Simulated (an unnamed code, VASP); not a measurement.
**MoSe2 in two plane-wave programs**

Wanted: the spread between two codes on one cell, functional and k mesh. The cell is taken from a series of runs on this material, whose earlier steps may have relaxed, scaled, displaced or heated it; both programs get it as it stands.

Method: plane waves, with VASP 6.6.1 beside it; LDA, in the unnamed code.

### Step 1. The structure

The structure is trigonal, space group R3m (No. 160). Conventional cell: a = 3.253 Å, b = 3.253 Å, c = 19.030 Å, α = 90.00°, β = 90.00°, γ = 120.00°. Nearest to Mo lie 6 Se at 2.50 Å. Nearest to Se lie 3 Mo at 2.50 Å. Se has 3 Mo at 2.50 Å nearest. Farther neighbours and most contacts between anions are not listed.

As a file:

```xyz
3
Lattice="1.6266 0.9391 6.3432 -1.6266 0.9391 6.3432 0.0000 -1.8782 6.3432" Properties=species:S:1:pos:R:3 pbc="T T T"
Mo    0.0000    0.0000   12.6899
Se    0.0000    0.0000    4.6910
Se    0.0000    0.0000    8.0003
```

### Step 2. VASP: zone-centre phonons, LDA

Second derivatives magnify differences that forces hide, and they need a tight electronic threshold.

Lines of VASP's logs that name or quote its potential files are left out.

The input, INCAR:

```
SYSTEM = MoSe2
PREC = Accurate
ENCUT = 500
EDIFF = 1E-08
NELM = 120
ISMEAR = -1
SIGMA = 0.1
LREAL = .FALSE.
ALGO = Normal
GGA = CA
NELECT = 25.82
NBANDS = 18
LASPH = .TRUE.
LORBIT = 11
LWAVE = .FALSE.
LCHARG = .FALSE.
ISIF = 2
IBRION = 8
GGA_COMPAT = .FALSE.
KPAR = 2
```

The input, POSCAR:

```
MoSe2
1.0
    1.6266056441      0.9391213701      6.3432311287
   -1.6266056441      0.9391213701      6.3432311287
    0.0000000000     -1.8782422493      6.3432312013
Mo Se
1 2
Direct
    0.6668466813      0.6668466813      0.6668466813
    0.2465075804      0.2465075804      0.2465075804
    0.4204127382      0.4204127382      0.4204127382
```

The input, KPOINTS:

```
Automatic mesh
0
Gamma
12 12 12
0 0 0
```

Potentials, in the order of the species: Mo_sv and Se (LDA family, release 64).

Run with:

```sh
mpirun -np 2 vasp_std
```

Numbers of over 12 decimals in the logs are rounded to 6 here.

What it wrote:

```text
[banner, memory and clock lines left out]
running    2 mpi-ranks, on    1 nodes
 distrk:  each k-point on    1 cores,    2 groups
 distr:  one band on    1 cores,    1 groups

 POSCAR found type information on POSCAR MoSe
 POSCAR found :  2 types and       3 ions
 LDA part: xc-table for (Slater(with rela. corr.)+CA(PZ))
 , standard interpolation
 POSCAR, INCAR and KPOINTS ok, starting setup
 FFT: planning ... GRIDC
 FFT: planning ... GRID_SOFT
 FFT: planning ... GRID
 WAVECAR not read
 entering main loop
       N       E                     dE             d eps       ncg     rms          rms(c)
DAV:   1     0.188378648300E+03    0.18838E+03   -0.13877E+04  7348   0.125E+03
DAV:   2    -0.166799484601E+02   -0.20506E+03   -0.20148E+03  8126   0.337E+02
DAV:   3    -0.248019663663E+02   -0.81220E+01   -0.79608E+01  8054   0.610E+01
DAV:   4    -0.249001327987E+02   -0.98166E-01   -0.98019E-01  8092   0.640E+00
DAV:   5    -0.249007591692E+02   -0.62637E-03   -0.62633E-03  7748   0.545E-01BRMIX: very serious problems
 the old and the new charge density differ
 old charge density:    26.00000 new   25.82000
BRMIX: very serious problems
 the old and the new charge density differ
 old charge density:    26.00000 new   25.82000
    0.195E+01
DAV:   6    -0.242576445062E+02    0.64311E+00   -0.87452E+00  7628   0.197E+01    0.539E+00
DAV:   7    -0.239634760816E+02    0.29417E+00   -0.44035E+00  7326   0.128E+01    0.510E+00
DAV:   8    -0.238300826269E+02    0.13339E+00   -0.56962E-01  7432   0.506E+00    0.107E+00
DAV:   9    -0.238286669264E+02    0.14157E-02   -0.27586E-02  7762   0.996E-01    0.431E-01
DAV:  10    -0.238276882536E+02    0.97867E-03   -0.64189E-03  7420   0.610E-01    0.598E-02
DAV:  11    -0.238276799135E+02    0.83401E-05   -0.29798E-04  7376   0.123E-01    0.235E-02
DAV:  12    -0.238276781851E+02    0.17284E-05   -0.18234E-05  7482   0.301E-02    0.112E-02
DAV:  13    -0.238276796153E+02   -0.14302E-05   -0.40007E-06  7798   0.142E-02    0.902E-03
DAV:  14    -0.238276793545E+02    0.26077E-06   -0.20407E-06  7474   0.102E-02    0.114E-03
DAV:  15    -0.238276793592E+02   -0.46548E-08   -0.90239E-08  7484   0.249E-03
   1 F= -.23827679E+02 E0= -.23812681E+02  d E =-.299965E-01
 Linear response reoptimize wavefunctions to high precision
DAV:   1    -0.238276793591E+02    0.66393E-10   -0.26556E-09  5358   0.382E-04
DAV:   2    -0.238276793591E+02   -0.20009E-10   -0.96241E-11  3664   0.819E-05
 Linear response DOF=           6
 Linear response progress:
  Degree of freedom:   1/  6
       N       E                     dE             d eps       ncg     rms          rms(c)
RMM:   1    -0.855585331379E+00   -0.85559E+00    0.10314E-02 33676   0.278E+01
RMM:   2    -0.678370409900E+00    0.17721E+00   -0.27601E-01 44619   0.397E+00    0.160E-01
RMM:   3    -0.682471858735E+00   -0.41014E-02   -0.19945E-02 58272   0.911E-01    0.845E-02
RMM:   4    -0.681726385081E+00    0.74547E-03   -0.71287E-04 69533   0.176E-01    0.387E-02
RMM:   5    -0.681521651848E+00    0.20473E-03   -0.91415E-05 69585   0.441E-02    0.595E-03
RMM:   6    -0.681573213533E+00   -0.51562E-04   -0.24343E-06 66123   0.146E-02    0.154E-03
RMM:   7    -0.681597946271E+00   -0.24733E-04   -0.29915E-06 68068   0.582E-03    0.864E-04
RMM:   8    -0.681612757113E+00   -0.14811E-04   -0.68822E-06 64310   0.280E-03    0.477E-04
RMM:   9    -0.681609216083E+00    0.35410E-05   -0.34901E-06 66224   0.147E-03    0.602E-05
RMM:  10    -0.681609281867E+00   -0.65784E-07   -0.22723E-08 74008   0.640E-04    0.496E-05
RMM:  11    -0.681610930492E+00   -0.16486E-05   -0.16865E-06 62774   0.395E-04    0.720E-06
RMM:  12    -0.681610829055E+00    0.10144E-06   -0.68437E-08 76730   0.182E-04    0.494E-06
RMM:  13    -0.681610889547E+00   -0.60493E-07   -0.18976E-07 72170   0.969E-05    0.297E-06
RMM:  14    -0.681610948921E+00   -0.59373E-07   -0.11813E-07 71154   0.578E-05    0.185E-06
RMM:  15    -0.681611004126E+00   -0.55206E-07   -0.43987E-08 66832   0.368E-05    0.637E-07
RMM:  16    -0.681611020311E+00   -0.16185E-07   -0.19833E-08 71295   0.222E-05    0.499E-07
RMM:  17    -0.681611048017E+00   -0.27706E-07    0.12387E-09 64620   0.158E-05    0.195E-07
RMM:  18    -0.681611037900E+00    0.10118E-07    0.84380E-09 40069   0.106E-05    0.320E-07
RMM:  19    -0.681611049872E+00   -0.11973E-07    0.47071E-09 39996   0.829E-06    0.820E-08
 first order change of Fermi-energy  -0.13831E-03
 force on displaced ion       1 direction 1 : -18.243   0.006   0.000
 Linear response progress:
  Degree of freedom:   2/  6
       N       E                     dE             d eps       ncg     rms          rms(c)
RMM:   1    -0.976152183123E+00   -0.97615E+00    0.35336E-01  7554   0.282E+01
RMM:   2    -0.797642433667E+00    0.17851E+00   -0.28881E-01  9710   0.371E+00    0.151E-01
RMM:   3    -0.801953447127E+00   -0.43110E-02   -0.21592E-02 11999   0.860E-01    0.767E-02
RMM:   4    -0.801207569539E+00    0.74588E-03   -0.55241E-04 13433   0.156E-01    0.385E-02
RMM:   5    -0.800943389632E+00    0.26418E-03   -0.63976E-05 14093   0.396E-02    0.150E-02
RMM:   6    -0.800902551792E+00    0.40838E-04   -0.68109E-06 12352   0.172E-02    0.454E-03
RMM:   7    -0.800914868334E+00   -0.12317E-04    0.10796E-06 12898   0.633E-03    0.173E-03
RMM:   8    -0.800939470947E+00   -0.24603E-04    0.11814E-06 12392   0.337E-03    0.647E-04
RMM:   9    -0.800940156320E+00   -0.68537E-06    0.13037E-07 13868   0.101E-03    0.211E-04
RMM:  10    -0.800939627504E+00    0.52882E-06    0.34589E-07 13668   0.371E-04    0.655E-05
RMM:  11    -0.800939940398E+00   -0.31289E-06    0.10479E-07 14150   0.164E-04    0.142E-05
RMM:  12    -0.800939796867E+00    0.14353E-06    0.11923E-08 14416   0.713E-05    0.525E-06
RMM:  13    -0.800939834747E+00   -0.37880E-07    0.33225E-08 15164   0.350E-05    0.278E-06
RMM:  14    -0.800939835431E+00   -0.68410E-09    0.18371E-08 13913   0.187E-05    0.102E-06
 first order change of Fermi-energy   0.47637E-01
 force on displaced ion       1 direction 3 :   0.000  -0.000 -25.198
 Linear response progress:
  Degree of freedom:   3/  6
       N       E                     dE             d eps       ncg     rms          rms(c)
RMM:   1    -0.771474968064E-01   -0.77147E-01   -0.19914E-02 75842   0.141E+00
RMM:   2    -0.701674716852E-01    0.69800E-02   -0.54819E-03 49439   0.395E-01    0.907E-02
RMM:   3    -0.702484194160E-01   -0.80948E-04   -0.30271E-04 53060   0.683E-02    0.526E-02
RMM:   4    -0.703470780859E-01   -0.98659E-04   -0.49163E-05 51904   0.404E-02    0.735E-03
RMM:   5    -0.703315343469E-01    0.15544E-04   -0.20943E-06 53274   0.871E-03    0.167E-03
RMM:   6    -0.703279269537E-01    0.36074E-05   -0.19569E-07 56285   0.232E-03    0.694E-04
RMM:   7    -0.703286602377E-01   -0.73328E-06    0.22344E-08 51900   0.543E-04    0.118E-04
RMM:   8    -0.703287432894E-01   -0.83052E-07   -0.71072E-09 57745   0.166E-04    0.357E-05
RMM:   9    -0.703287069646E-01    0.36325E-07    0.59240E-09 52344   0.428E-05    0.203E-05
RMM:  10    -0.703286759889E-01    0.30976E-07   -0.43768E-09 51649   0.257E-05    0.282E-06
RMM:  11    -0.703286936782E-01   -0.17689E-07   -0.14242E-09 56171   0.973E-06    0.155E-06
RMM:  12    -0.703286955688E-01   -0.18906E-08   -0.30274E-09 41844   0.392E-06    0.237E-07
 first order change of Fermi-energy  -0.82064E-05
 force on displaced ion       2 direction 1 :  -8.609   0.001  -0.000
 Linear response progress:
  Degree of freedom:   4/  6
       N       E                     dE             d eps       ncg     rms          rms(c)
RMM:   1    -0.117905847800E+00   -0.11791E+00   -0.33483E-03 16848   0.155E+00
RMM:   2    -0.107616343536E+00    0.10290E-01   -0.56364E-03 10656   0.403E-01    0.254E-01
RMM:   3    -0.107535356389E+00    0.80987E-04   -0.56941E-04 10301   0.129E-01    0.208E-01
RMM:   4    -0.107488594957E+00    0.46761E-04   -0.16051E-04 10145   0.746E-02    0.105E-01
RMM:   5    -0.107497738646E+00   -0.91437E-05   -0.47941E-05 10291   0.424E-02    0.664E-03
RMM:   6    -0.107496033935E+00    0.17047E-05   -0.33021E-06 11288   0.985E-03    0.332E-03
RMM:   7    -0.107495201124E+00    0.83281E-06   -0.60316E-07 11256   0.403E-03    0.634E-04
RMM:   8    -0.107495502339E+00   -0.30121E-06   -0.21195E-08 11116   0.833E-04    0.273E-04
RMM:   9    -0.107495749048E+00   -0.24671E-06    0.63126E-09 11935   0.283E-04    0.547E-05
RMM:  10    -0.107495865470E+00   -0.11642E-06   -0.19773E-09 11425   0.766E-05    0.213E-05
RMM:  11    -0.107495889150E+00   -0.23680E-07    0.53848E-10 12221   0.202E-05    0.476E-06
RMM:  12    -0.107495889147E+00    0.34375E-11   -0.12291E-10 10989   0.990E-06    0.989E-07
 first order change of Fermi-energy  -0.20367E+00
 force on displaced ion       2 direction 3 :   0.000  -0.000 -14.698
 Linear response progress:
  Degree of freedom:   5/  6
       N       E                     dE             d eps       ncg     rms          rms(c)
RMM:   1    -0.772014077920E-01   -0.77201E-01   -0.20348E-02 75927   0.141E+00
RMM:   2    -0.701721856586E-01    0.70292E-02   -0.55657E-03 49559   0.397E-01    0.906E-02
RMM:   3    -0.702503669465E-01   -0.78181E-04   -0.27218E-04 53136   0.684E-02    0.526E-02
RMM:   4    -0.703479461382E-01   -0.97579E-04   -0.43592E-05 51900   0.404E-02    0.733E-03
RMM:   5    -0.703296767700E-01    0.18269E-04   -0.28717E-06 53469   0.883E-03    0.164E-03
RMM:   6    -0.703258943197E-01    0.37825E-05   -0.17551E-07 56386   0.224E-03    0.709E-04
RMM:   7    -0.703265454180E-01   -0.65110E-06   -0.16964E-08 51898   0.544E-04    0.121E-04
RMM:   8    -0.703265828463E-01   -0.37428E-07   -0.27636E-08 57357   0.174E-04    0.468E-05
RMM:   9    -0.703265563688E-01    0.26477E-07    0.25844E-09 51574   0.485E-05    0.243E-05
RMM:  10    -0.703264986408E-01    0.57728E-07   -0.12563E-10 52709   0.303E-05    0.265E-06
RMM:  11    -0.703265139686E-01   -0.15328E-07    0.70875E-10 55654   0.106E-05    0.153E-06
RMM:  12    -0.703265161530E-01   -0.21844E-08    0.16601E-09 43425   0.418E-06    0.312E-07
 first order change of Fermi-energy  -0.20171E-05
 force on displaced ion       3 direction 1 :  -8.648  -0.000   0.001
 Linear response progress:
  Degree of freedom:   6/  6
       N       E                     dE             d eps       ncg     rms          rms(c)
RMM:   1    -0.118069165606E+00   -0.11807E+00   -0.39436E-03 16835   0.155E+00
RMM:   2    -0.107658236017E+00    0.10411E-01   -0.58570E-03 10667   0.408E-01    0.255E-01
RMM:   3    -0.107583426458E+00    0.74810E-04   -0.60224E-04 10325   0.132E-01    0.211E-01
RMM:   4    -0.107533250918E+00    0.50176E-04   -0.16397E-04 10150   0.746E-02    0.108E-01
RMM:   5    -0.107548437468E+00   -0.15187E-04   -0.45811E-05 10320   0.414E-02    0.664E-03
RMM:   6    -0.107546257711E+00    0.21798E-05   -0.27980E-06 11254   0.968E-03    0.342E-03
RMM:   7    -0.107545160926E+00    0.10968E-05   -0.62996E-07 11215   0.408E-03    0.640E-04
RMM:   8    -0.107545541190E+00   -0.38026E-06   -0.36059E-08 11038   0.814E-04    0.281E-04
RMM:   9    -0.107545846349E+00   -0.30516E-06   -0.27211E-09 11555   0.299E-04    0.542E-05
RMM:  10    -0.107545972060E+00   -0.12571E-06   -0.24735E-09 11305   0.906E-05    0.213E-05
RMM:  11    -0.107546002350E+00   -0.30290E-07    0.19670E-10 12189   0.278E-05    0.480E-06
RMM:  12    -0.107546001716E+00    0.63391E-09    0.11689E-09 10871   0.121E-05    0.141E-06
 first order change of Fermi-energy   0.15634E+00
 force on displaced ion       3 direction 3 :   0.000  -0.000 -14.872
 Linear response finished
```

OUTCAR, selected parts (step 2):

```text
NELECT = 25.82

 ion  position               nearest neighbor table
   1  0.667  0.667  0.667-   3 2.50   3 2.50   3 2.50   2 2.50   2 2.50   2 2.50
   2  0.247  0.247  0.247-   1 2.50   1 2.50   1 2.50
   3  0.420  0.420  0.420-   1 2.50   1 2.50   1 2.50

  LATTYP: Found a trigonal (rhomboedric) cell.
 ALAT       =     6.6154649135
 COS(alpha) =     0.8790867750

 Subroutine GETGRP returns: Found  6 space group operations
 (whereof  6 operations were pure point group operations)

The static configuration has the point symmetry C_3v.

 Found    189 irreducible k-points:

   k-points           NKPTS =    189   k-points in BZ     NKDIM =    189   number of bands    NBANDS=     18

   dimension x,y,z NGX =    48 NGY =   48 NGZ =   48
   dimension x,y,z NGXF=    96 NGYF=   96 NGZF=   96

   ENCUT  =  500.0 eV  36.75 Ry    6.06 a.u.  12.06 12.06 12.06*2*pi/ulx,y,z

 k-points in reciprocal lattice and weights: Automatic mesh
   0.00000000  0.00000000  0.00000000       0.001
   0.08333333 -0.00000000 -0.00000000       0.003
   0.16666667 -0.00000000 -0.00000000       0.003
   0.25000000 -0.00000000 -0.00000000       0.003
   0.33333333 -0.00000000 -0.00000000       0.003
   0.41666667 -0.00000000 -0.00000000       0.003
   0.50000000 -0.00000000 -0.00000000       0.002
   0.08333333  0.08333333 -0.00000000       0.003
   0.16666667  0.08333333 -0.00000000       0.007
[...]
-0.41666667  0.50000000  0.41666667       0.003
   0.50000000  0.50000000  0.50000000       0.001

 average (electrostatic) potential at core
       1 -75.0734       2 -57.7043       3 -57.7013

  Total       -1.7922947     -1.7922947     -2.5722384     -0.0000000     -0.0000000      0.0000000
  in kB      -49.3917357    -49.3917357    -70.8852862     -0.0000000     -0.0000006      0.0000000
  external PRESSURE =     -56.5562525 kB  Pullay stress =       0.0000000 kB

  energy-cutoff  :      500.00
  volume of cell :       58.14
      direct lattice vectors                 reciprocal lattice vectors
     1.626605644  0.939121370  6.343231129     0.307388581  0.177470881  0.052549449
    -1.626605644  0.939121370  6.343231129    -0.307388581  0.177470881  0.052549449
     0.000000000 -1.878242249  6.343231201     0.000000000 -0.354941758  0.052549463

 POSITION                                       TOTAL-FORCE (eV/Angst)
 -----------------------------------------------------------------------------------
      0.00000      0.00000     12.68989         0.000000      0.000000      0.008899
      0.00000      0.00000      4.69096         0.000000     -0.000000     -0.051833
      0.00000      0.00000      8.00033         0.000000      0.000000      0.042933
 -----------------------------------------------------------------------------------
    total drift:                               -0.000000      0.000000      0.000050

 Eigenvectors and eigenvalues of the dynamical matrix
 ----------------------------------------------------

   1 f  =   10.156845 THz    63.817338 2PiTHz  338.795877 cm-1    42.005316 meV
             X         Y         Z           dx          dy          dz
      0.000000  0.000000 12.689888     0.000000   -0.000000   -0.788793
      0.000000  0.000000  4.690964    -0.000000    0.000000    0.428429
      0.000000  0.000000  8.000326    -0.000000    0.000000    0.440743

   2 f  =    8.644442 THz    54.314628 2PiTHz  288.347532 cm-1    35.750521 meV
             X         Y         Z           dx          dy          dz
      0.000000  0.000000 12.689888    -0.788677   -0.000001    0.000000
      0.000000  0.000000  4.690964     0.433353    0.000001   -0.000000
      0.000000  0.000000  8.000326     0.436112    0.000001   -0.000000

   3 f  =    8.644442 THz    54.314628 2PiTHz  288.347532 cm-1    35.750521 meV
             X         Y         Z           dx          dy          dz
      0.000000  0.000000 12.689888     0.000001   -0.788677    0.000000
      0.000000  0.000000  4.690964    -0.000001    0.433353   -0.000000
      0.000000  0.000000  8.000326    -0.000001    0.436112   -0.000000

   4 f  =    7.249372 THz    45.549146 2PiTHz  241.813011 cm-1    29.980979 meV
             X         Y         Z           dx          dy          dz
      0.000000  0.000000 12.689888    -0.000000   -0.000000   -0.006865
      0.000000  0.000000  4.690964     0.000000    0.000000    0.710867
      0.000000  0.000000  8.000326    -0.000000   -0.000000   -0.703293

   5 f  =    5.016976 THz    31.522589 2PiTHz  167.348303 cm-1    20.748536 meV
             X         Y         Z           dx          dy          dz
      0.000000  0.000000 12.689888    -0.001520    0.000000   -0.000000
      0.000000  0.000000  4.690964     0.707971   -0.000003    0.000000
      0.000000  0.000000  8.000326    -0.706240    0.000003   -0.000000

   6 f  =    5.016976 THz    31.522589 2PiTHz  167.348303 cm-1    20.748536 meV
             X         Y         Z           dx          dy          dz
      0.000000  0.000000 12.689888     0.000000    0.001520   -0.000000
      0.000000  0.000000  4.690964    -0.000003   -0.707971    0.000000
      0.000000  0.000000  8.000326     0.000003    0.706240   -0.000000

   7 f/i=    0.000572 THz     0.003595 2PiTHz    0.019083 cm-1     0.002366 meV
             X         Y         Z           dx          dy          dz
      0.000000  0.000000 12.689888     0.157003    0.594421   -0.000000
      0.000000  0.000000  4.690964     0.142409    0.539168   -0.000000
      0.000000  0.000000  8.000326     0.142420    0.539210   -0.000000

   8 f/i=    0.000572 THz     0.003595 2PiTHz    0.019083 cm-1     0.002366 meV
             X         Y         Z           dx          dy          dz
      0.000000  0.000000 12.689888    -0.594421    0.157003   -0.000000
      0.000000  0.000000  4.690964    -0.539168    0.142409   -0.000000
      0.000000  0.000000  8.000326    -0.539210    0.142420   -0.000000

   9 f/i=    0.001736 THz     0.010907 2PiTHz    0.057904 cm-1     0.007179 meV
             X         Y         Z           dx          dy          dz
      0.000000  0.000000 12.689888     0.000000    0.000000    0.614621
      0.000000  0.000000  4.690964     0.000000    0.000000    0.557778
      0.000000  0.000000  8.000326     0.000000    0.000000    0.557786

 ELASTIC MODULI CONTR FROM IONIC RELAXATION (kBar)
 Direction    XX          YY          ZZ          XY          YZ          ZX
 --------------------------------------------------------------------------------
 XX        -446.8538   -273.0022   -868.1888     -0.0000     12.3969     -0.0000
 YY        -273.0022   -446.8538   -868.1888     -0.0000    -12.3970     -0.0000
 ZZ        -868.1888   -868.1888  -2094.4789     -0.0000      0.0000     -0.0000
 XY          -0.0000     -0.0000     -0.0000    -86.9258     -0.0000     11.1958
 YZ          12.3969    -12.3970      0.0000     -0.0000  -1108.6970     -0.0000
 ZX          -0.0000     -0.0000     -0.0000     11.1958     -0.0000  -1077.0259
 --------------------------------------------------------------------------------
```

This run has no spin polarisation, so a moment on Mo, if there is one, isn't seen. The cell is charged against a uniform background.

[end of part 1 of 2]

[Lines on the potential files, build, host, timing and source positions are cut from VASP's logs without a mark.]

[Logs are printed without paths, hosts, clocks, repeated set-up lines and the standing remarks that a program may print on its own settings, such as how far it seeks lower states.]

[Hosts, paths, dates, database ids (printed as entryN), source tags and the programs' standing remarks are cut or masked in the printed files.]

[VASP runs that did not converge can be left out without a line of their own.]
